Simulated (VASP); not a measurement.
# B16WN18 (a cell with a defect) in VASP: electric field gradients with PBE

Aim: the electric field gradients of B16WN18 (a cell with a defect) with PBE.

Everything below comes from runs of VASP 6.6.1. Logs are shortened: lines on timing, memory, paths and dates and some standing lists are left out, and cuts for length are marked.

**1. The cell of the first run**

The cell holds a defect, 35 atoms: a = 7.465 Å, b = 7.465 Å, c = 6.495 Å, α = 90.00°, β = 90.00°, γ = 120.00°.

**2. Electric field gradients, PBE, collinear spin**

INCAR

```
PREC = Accurate
ENCUT = 520
EDIFF = 1E-8
ISMEAR = 0
SIGMA = 0.01
LREAL = False
LASPH = True
NELM = 200
ALGO = Normal
ISIF = 2
LWAVE = False
LCHARG = False
ISPIN = 2
MAGMOM = 0 0 0 0.03 0.01 0 0.01 0 0 0 0 0 0 0 0 0 0.18 0 0.01 0 0 0.02 0.03 -0.01 0.01 0.03 0 0 0 0 0 0.01 0.01 0.01 0.02
LORBIT = 11
NUPDOWN = 1.0
LMAXMIX = 4
GGA = PE
LEFG = True
NELECT = 153.0
NBANDS = 103
GGA_COMPAT = False
```

KPOINTS

```
Automatic mesh
0
Gamma
  1 1 1
  0.25 0.25 0.25
```

POSCAR

```
B16WN18
1.0
    7.4650312844      0.0000000000      0.0000000000
   -3.7325156422      6.4649067324      0.0000000000
    0.0000000000      0.0000000000      6.4954828762
B W N
16 1 18
Direct
    0.1520664685      0.3131437808      0.2576553914
    0.1526826220      0.6438711446      0.2394985121
    0.1645296414      0.3589688678      0.7936238233
    0.1507004374      0.9727069819      0.2598241099
    0.1732399183      0.6900529704      0.7488960789
    0.4912273544      0.3136074955      0.2497034617
    0.5271179116      0.0034840584      0.7560906408
    0.4863180489      0.6438460479      0.2465083962
    0.4862696539      0.9772738994      0.2377530374
    0.4989757931      0.6591376806      0.7381926942
    0.8196144616      0.3116482392      0.2531219002
    0.8387436224      0.0040213756      0.8016859107
    0.8191693891      0.6434511242      0.2452183090
    0.8367239292      0.3526699854      0.7950500145
    0.8181256512      0.9761985698      0.2520143024
    0.8410681648      0.6730686952      0.7346203279
    0.2209445578      0.1135204792      0.6096078411
    0.0594902107      0.1332418501      0.8322849977
    0.2650657831      0.2008729855      0.2698802719
    0.0603998475      0.4718706256      0.8031353413
    0.2637036010      0.5330728903      0.2431034551
    0.0677262315      0.7988931030      0.6952596096
    0.2644266143      0.8654693487      0.2300246558
    0.4462274600      0.1174650850      0.6671669642
    0.5979043118      0.2002554919      0.2395847954
    0.3655133280      0.4370378299      0.7064994900
    0.5972086527      0.5338043505      0.2483921071
    0.3981463456      0.7826342827      0.7609935129
    0.5963613960      0.8664719092      0.2469472004
    0.7368909980      0.1215519712      0.8114331469
    0.9303524813      0.1998941200      0.2677709227
    0.7328494299      0.4588645217      0.7665884420
    0.9306847148      0.5334139879      0.2507177837
    0.7264357078      0.7847528516      0.7475935041
    0.9275397003      0.8653169594      0.2435590476
```

Potentials or basis: VASP PAW PBE potentials, release 64 (B, W_sv, N).

The run is started by

```
$ cat potpaw_PBE.64/B/POTCAR potpaw_PBE.64/W_sv/POTCAR potpaw_PBE.64/N/POTCAR > POTCAR
$ mpirun -np 1 vasp_std > vasp.out
```

OUTCAR:

```text
PREC = Accurate
   ENCUT = 520
   EDIFF = 1E-8
   ISMEAR = 0
   LREAL = False
   LASPH = True
   NELM = 200
   ISIF = 2
   ISPIN = 2
   LORBIT = 11
   NUPDOWN = 1.0
   GGA = PE
   NELECT = 153.0

 ion  position               nearest neighbor table
   1  0.152  0.313  0.258-  21 1.43  31 1.43  19 1.46
   2  0.153  0.644  0.239-  23 1.43  21 1.43  33 1.44
   3  0.165  0.359  0.794-  20 1.40  26 1.43  18 1.48  17 2.39
   4  0.151  0.973  0.260-  23 1.44  35 1.45  19 1.48  17 2.45
   5  0.173  0.690  0.749-  22 1.43  20 1.45  28 1.46
   6  0.491  0.314  0.250-  27 1.42  25 1.42  19 1.47
   7  0.527  0.003  0.756-  24 1.39  30 1.41  28 1.43
   8  0.486  0.644  0.247-  27 1.43  29 1.44  21 1.44
   9  0.486  0.977  0.238-  29 1.43  23 1.44  25 1.44
  10  0.499  0.659  0.738-  26 1.46  28 1.46  34 1.47
  11  0.820  0.312  0.253-  33 1.43  25 1.44  31 1.44
  12  0.839  0.004  0.802-  30 1.42  18 1.45  34 1.46
  13  0.819  0.643  0.245-  33 1.43  35 1.43  27 1.44
  14  0.837  0.353  0.795-  32 1.37  20 1.45  30 1.50
  15  0.818  0.976  0.252-  35 1.43  29 1.43  31 1.45
  16  0.841  0.673  0.735-  32 1.40  34 1.47  22 1.49
  17  0.221  0.114  0.610-  24 1.71  18 1.93  22 2.11  26 2.19  19 2.28   3 2.39   4 2.45
  18  0.059  0.133  0.832-  12 1.45   3 1.48  17 1.93
  19  0.265  0.201  0.270-   1 1.46   6 1.47   4 1.48  17 2.28
  20  0.060  0.472  0.803-   3 1.40  14 1.45   5 1.45
  21  0.264  0.533  0.243-   1 1.43   2 1.43   8 1.44
  22  0.068  0.799  0.695-   5 1.43  16 1.49  17 2.11
  23  0.264  0.865  0.230-   2 1.43   9 1.44   4 1.44
  24  0.446  0.117  0.667-   7 1.39  17 1.71
  25  0.598  0.200  0.240-   6 1.42  11 1.44   9 1.44
  26  0.366  0.437  0.706-   3 1.43  10 1.46  17 2.19
  27  0.597  0.534  0.248-   6 1.42   8 1.43  13 1.44
  28  0.398  0.783  0.761-   7 1.43  10 1.46   5 1.46
  29  0.596  0.866  0.247-   9 1.43  15 1.43   8 1.44
  30  0.737  0.122  0.811-   7 1.41  12 1.42  14 1.50
  31  0.930  0.200  0.268-   1 1.43  11 1.44  15 1.45
  32  0.733  0.459  0.767-  14 1.37  16 1.40
  33  0.931  0.533  0.251-  13 1.43  11 1.43   2 1.44
  34  0.726  0.785  0.748-  12 1.46  16 1.47  10 1.47
  35  0.928  0.865  0.244-  15 1.43  13 1.43   4 1.45

  LATTYP: Found a hexagonal cell.
 ALAT       =     7.4650312844
 C/A-ratio  =     0.8701213202

  Lattice vectors:

 A1 = (   7.4650312844,   0.0000000000,   0.0000000000)
 A2 = (  -3.7325156422,   6.4649067324,   0.0000000000)
 A3 = (   0.0000000000,   0.0000000000,   6.4954828762)

Analysis of symmetry for initial positions (statically):
=====================================================================
 Subroutine PRICEL returns:
 Original cell was already a primitive cell.

 Routine SETGRP: Setting up the symmetry group for a
 hexagonal supercell.

 Subroutine GETGRP returns: Found  1 space group operations
 (whereof  1 operations were pure point group operations)
 out of a pool of 24 trial point group operations.

The static configuration has the point symmetry C_1 .

Analysis of symmetry for dynamics (positions and initial velocities):
=====================================================================
 Subroutine PRICEL returns:
 Original cell was already a primitive cell.

 Routine SETGRP: Setting up the symmetry group for a
 hexagonal supercell.

 Subroutine GETGRP returns: Found  1 space group operations
 (whereof  1 operations were pure point group operations)
 out of a pool of 24 trial point group operations.

The dynamic configuration has the point symmetry C_1 .

Analysis of structural, dynamic, and magnetic symmetry:
=====================================================================
 Subroutine PRICEL returns:
 Original cell was already a primitive cell.

 Routine SETGRP: Setting up the symmetry group for a
 hexagonal supercell.

 Subroutine GETGRP returns: Found  1 space group operations
 (whereof  1 operations were pure point group operations)
 out of a pool of 24 trial point group operations.

The overall configuration has the point symmetry C_1 .

 Subroutine INISYM returns: Found  1 space group operations
 (whereof  1 operations are pure point group operations),
 and found     1 'primitive' translations

----------------------------------------------------------------------------------------

                                     Primitive cell
[... 187 lines left out ...]

 val. band max:        4.8202324357   @ k =  -0.2500   0.5000   0.2500
 cond. band min:       5.2585221940   @ k =   0.5000  -0.2500   0.2500
 fundamental gap:      0.4382897583
 Fermi energy:         5.0340572908

 spin component 1

 k-point     1 :       0.2500    0.2500    0.2500
  band No.  band energies     occupation
      1     -70.1897      1.00000
      2     -34.8770      1.00000
      3     -34.6601      1.00000
      4     -34.3263      1.00000
      5     -15.3215      1.00000
      6     -14.8163      1.00000
[... 535 lines left out ...]
     87       8.9336      0.00000
     88       9.1241      0.00000
 Fermi energy:         4.7277886387

 spin component 2

 k-point     1 :       0.2500    0.2500    0.2500
  band No.  band energies     occupation
      1     -69.9861      1.00000
      2     -34.7400      1.00000
      3     -34.3158      1.00000
      4     -33.9929      1.00000
      5     -15.2957      1.00000
      6     -14.7951      1.00000
[... 535 lines left out ...]
     87       8.9848      0.00000
     88       9.2242      0.00000
 [bands above 88 left out]

------------------------ aborting loop because EDIFF is reached ----------------------------------------

  FORCE on cell =-STRESS in cart. coord.  units (eV):
  Direction    XX          YY          ZZ          XY          YZ          ZX
  --------------------------------------------------------------------------------------
  -------------------------------------------------------------------------------------
  Total       49.5812103     15.8034444     18.8705940     -5.5798927      0.1118326     -0.4548540
  in kB      253.4091944     80.7712861     96.4474647    -28.5187900      0.5715757     -2.3247555
  external PRESSURE =     143.5426484 kB  Pullay stress =       0.0000000 kB

 VOLUME and BASIS-vectors are now :
 -----------------------------------------------------------------------------
  energy-cutoff  :      520.00
  volume of cell :      313.48
      direct lattice vectors                 reciprocal lattice vectors
     7.465031284  0.000000000  0.000000000     0.133957911  0.077340636  0.000000000
    -3.732515642  6.464906732  0.000000000     0.000000000  0.154681273  0.000000000
     0.000000000  0.000000000  6.495482876     0.000000000  0.000000000  0.153953142

 POSITION                                       TOTAL-FORCE (eV/Angst)
 -----------------------------------------------------------------------------------
     -0.03363      2.02445      1.67360        -0.186531      0.101021     -0.055853
     -1.26348      4.16257      1.55566        -0.177962      0.098488      0.028207
     -0.11164      2.32070      5.15497         0.172269     -0.106990      0.020624
     -2.50566      6.28846      1.68768        -0.132523      0.069938     -0.024634
     -1.28239      4.46113      4.86444         0.118014     -0.112665      0.068816
      2.49648      2.02744      1.62194        -0.167457      0.070397      0.014616
[... 27 lines left out ...]
      2.49376      5.07335      4.85598        -0.061151      0.041149      0.068159
      3.69430      5.59419      1.58203         0.145642     -0.099705     -0.004038
 -----------------------------------------------------------------------------------
    total drift:                                0.001902      0.001022      0.000301

  FREE ENERGIE OF THE ION-ELECTRON SYSTEM (eV)
  ---------------------------------------------------
  free  energy   TOTEN  =      -298.4292393178 eV

  energy  without entropy=     -298.4292393178  energy(sigma->0) =     -298.42923932

 Electric field gradients (V/A^2)
---------------------------------------------------------------------
 ion       V_xx      V_yy      V_zz      V_xy      V_xz      V_yz
---------------------------------------------------------------------
   1     -14.778   -19.260    34.038    -2.931     0.560     3.438
   2     -16.872   -16.885    33.757    -0.421     1.118     2.385
   3     -17.655    -8.763    26.418     2.647    13.025    10.564
   4     -15.620    -6.505    22.125     0.339     1.293    -1.982
   5     -15.544   -12.502    28.046     1.823    -7.948    10.620
   6     -14.556   -19.588    34.145     4.669     3.188     0.330
[... 27 lines left out ...]
  34      -7.511     5.164     2.347     9.739     0.721     7.641
  35       0.894    -0.582    -0.312     0.216     2.692     3.555
---------------------------------------------------------------------

 Electric field gradients after diagonalization (V/A^2)
 (convention: |V_zz| > |V_xx| > |V_yy|)
----------------------------------------------------------------------
 ion       V_xx      V_yy      V_zz     asymmetry (V_yy - V_xx)/ V_zz
----------------------------------------------------------------------
   1     -20.911   -13.351    34.262       0.221
   2     -17.422   -16.470    33.893       0.028
   3     -21.222   -11.608    32.830       0.293
   4     -15.682    -6.622    22.304       0.406
   5     -19.600   -12.186    31.786       0.233
   6     -22.409   -11.951    34.360       0.304
[... 27 lines left out ...]
  34     -13.453    -1.167    14.620       0.840
  35       4.464     0.135    -4.599       0.941
----------------------------------------------------------------------

           NMR quadrupolar parameters

 Cq : quadrupolar parameter    Cq=e*Q*V_zz/h
 eta: asymmetry parameters     (V_yy - V_xx)/ V_zz
 Q  : nuclear electric quadrupole moment in mb (millibarn)
----------------------------------------------------------------------
 ion       Cq(MHz)       eta       Q (mb)
----------------------------------------------------------------------
   1       0.083       0.221       1.000
   2       0.082       0.028       1.000
   3       0.079       0.293       1.000
   4       0.054       0.406       1.000
   5       0.077       0.233       1.000
   6       0.083       0.304       1.000
[... 27 lines left out ...]
  34       0.035       0.840       1.000
  35      -0.011       0.941       1.000
----------------------------------------------------------------------

 total charge

# of ion       s       p       d       tot
------------------------------------------
    1        0.756   1.451   0.000   2.208
    2        0.758   1.459   0.000   2.217
    3        0.765   1.494   0.000   2.259
    4        0.738   1.467   0.000   2.205
    5        0.749   1.433   0.000   2.182
    6        0.757   1.446   0.000   2.203
[... 27 lines left out ...]
   34        1.228   2.759   0.000   3.987
   35        1.234   2.811   0.000   4.045
--------------------------------------------------
tot         36.784  79.450   3.569 119.803

 magnetization (x)

# of ion       s       p       d       tot
------------------------------------------
    1        0.000   0.002   0.000   0.002
    2        0.000   0.003   0.000   0.003
    3        0.001   0.004   0.000   0.005
    4        0.003   0.059   0.000   0.062
    5        0.001   0.008   0.000   0.009
    6        0.001   0.006   0.000   0.007
[... 27 lines left out ...]
   34        0.000   0.007   0.000   0.007
   35        0.001   0.024   0.000   0.025
--------------------------------------------------
tot          0.027   0.279   0.406   0.712
```

It took 13 min on 1 thread of Intel Xeon Platinum 8488C (Sapphire Rapids), shared host; peak memory 0.64 GiB.

What came out:

```yaml
Free_energy: -298.4292 eV
Largest_force: 0.285 eV/Å
Net_moment: 1.00 μB per cell
Site_moments: B +0.00, +0.01, +0.06 (each value once); W +0.44; N -0.00, +0.01, +0.00, +0.03, -0.02, +0.04 (each value once) μB
Largest_electric_field_gradient_by_atom: B +34.3, +33.9, +32.8, +22.3, +31.8, +34.4, +34.9, +34.7, +34.5, +31.7, +33.2, +34.1 (each value once); W +309.3; N -15.4, +17.4, -11.9, +1.8, +7.2, -6.0, -32.5, -7.3, -40.6, -1.9, +9.7, -2.1, -15.7, -3.3, -45.8, -3.9, +14.6, -4.6 V/Å²
Valence_electrons_inside_the_program's_atomic_spheres: B 2.21, 2.22, 2.26, 2.18, 2.20, 2.31, 2.09, 2.23 (each value once); W 12.37; N 3.95, 4.01, 4.05, 3.89, 4.04, 3.92, 4.06, 3.93, 3.99 (each value once)
```

Forces in eV/Å, atoms in the order of the input:
```
B   -0.187  0.101 -0.056
B   -0.178  0.098  0.028
B    0.172 -0.107  0.021
B   -0.133  0.070 -0.025
B    0.118 -0.113  0.069
B   -0.167  0.070  0.015
B    0.104  0.094  0.046
B   -0.182  0.106 -0.018
B   -0.174  0.127 -0.037
B    0.087 -0.199 -0.120
B   -0.184  0.063  0.006
B    0.096  0.042  0.080
B   -0.145  0.093 -0.025
B    0.131 -0.062  0.002
B   -0.186  0.119  0.011
B    0.234 -0.070  0.016
W    0.036  0.165 -0.068
N   -0.122 -0.051  0.058
N    0.155 -0.080  0.000
N   -0.155  0.102 -0.086
N    0.183 -0.099  0.059
N   -0.274 -0.055 -0.058
N    0.116 -0.060  0.013
N    0.083 -0.087 -0.102
N    0.222 -0.095  0.014
N    0.027  0.193  0.052
N    0.154 -0.105 -0.045
N   -0.080  0.139 -0.160
N    0.234 -0.095  0.027
N   -0.152 -0.074  0.064
N    0.170 -0.108  0.023
N   -0.243  0.013  0.122
N    0.155 -0.077  0.008
N   -0.061  0.041  0.068
N    0.146 -0.100 -0.004
```

Electric field gradients, principal values (V/Å²):
```tsv
atom	least	middle	greatest (by size)
1 B	-13.351	-20.911	34.262
2 B	-16.470	-17.422	33.893
3 B	-11.608	-21.222	32.830
4 B	-6.622	-15.682	22.304
5 B	-12.186	-19.600	31.786
6 B	-11.951	-22.409	34.360
7 B	-13.156	-21.746	34.902
8 B	-16.577	-18.077	34.654
9 B	-16.928	-17.592	34.519
10 B	-13.220	-18.519	31.739
11 B	-16.029	-18.263	34.293
12 B	-14.189	-18.963	33.152
13 B	-16.019	-17.834	33.854
14 B	-5.837	-25.852	31.689
15 B	-15.664	-18.450	34.114
16 B	-9.650	-23.164	32.814
17 W	-103.207	-206.092	309.299
18 N	6.685	8.761	-15.447
19 N	-5.438	-11.965	17.403
20 N	3.524	8.359	-11.884
21 N	-0.651	-1.136	1.788
22 N	-0.676	-6.554	7.230
23 N	0.637	5.389	-6.026
24 N	10.371	22.161	-32.532
25 N	2.717	4.562	-7.280
26 N	8.673	31.965	-40.638
27 N	0.185	1.674	-1.859
28 N	-0.681	-8.988	9.670
29 N	0.169	1.975	-2.144
30 N	5.593	10.062	-15.655
31 N	0.608	2.740	-3.348
32 N	2.784	42.972	-45.756
33 N	1.606	2.316	-3.922
34 N	-1.167	-13.453	14.620
35 N	0.135	4.464	-4.599
```

Caveat: the k points lie up to 0.97 Å⁻¹ apart; the cell carries a net charge on a neutralising background, which shifts energy and pressure; the cell is charged against a uniform background, so pressure and absolute levels hang on convention; without QUAD_EFG the Cq values of the log hold for a quadrupole moment of 1 mb, not for the nuclei; spin-orbit coupling is left out, which moves the levels of the heavy elements; the total moment is fixed, so each spin has its own Fermi level.
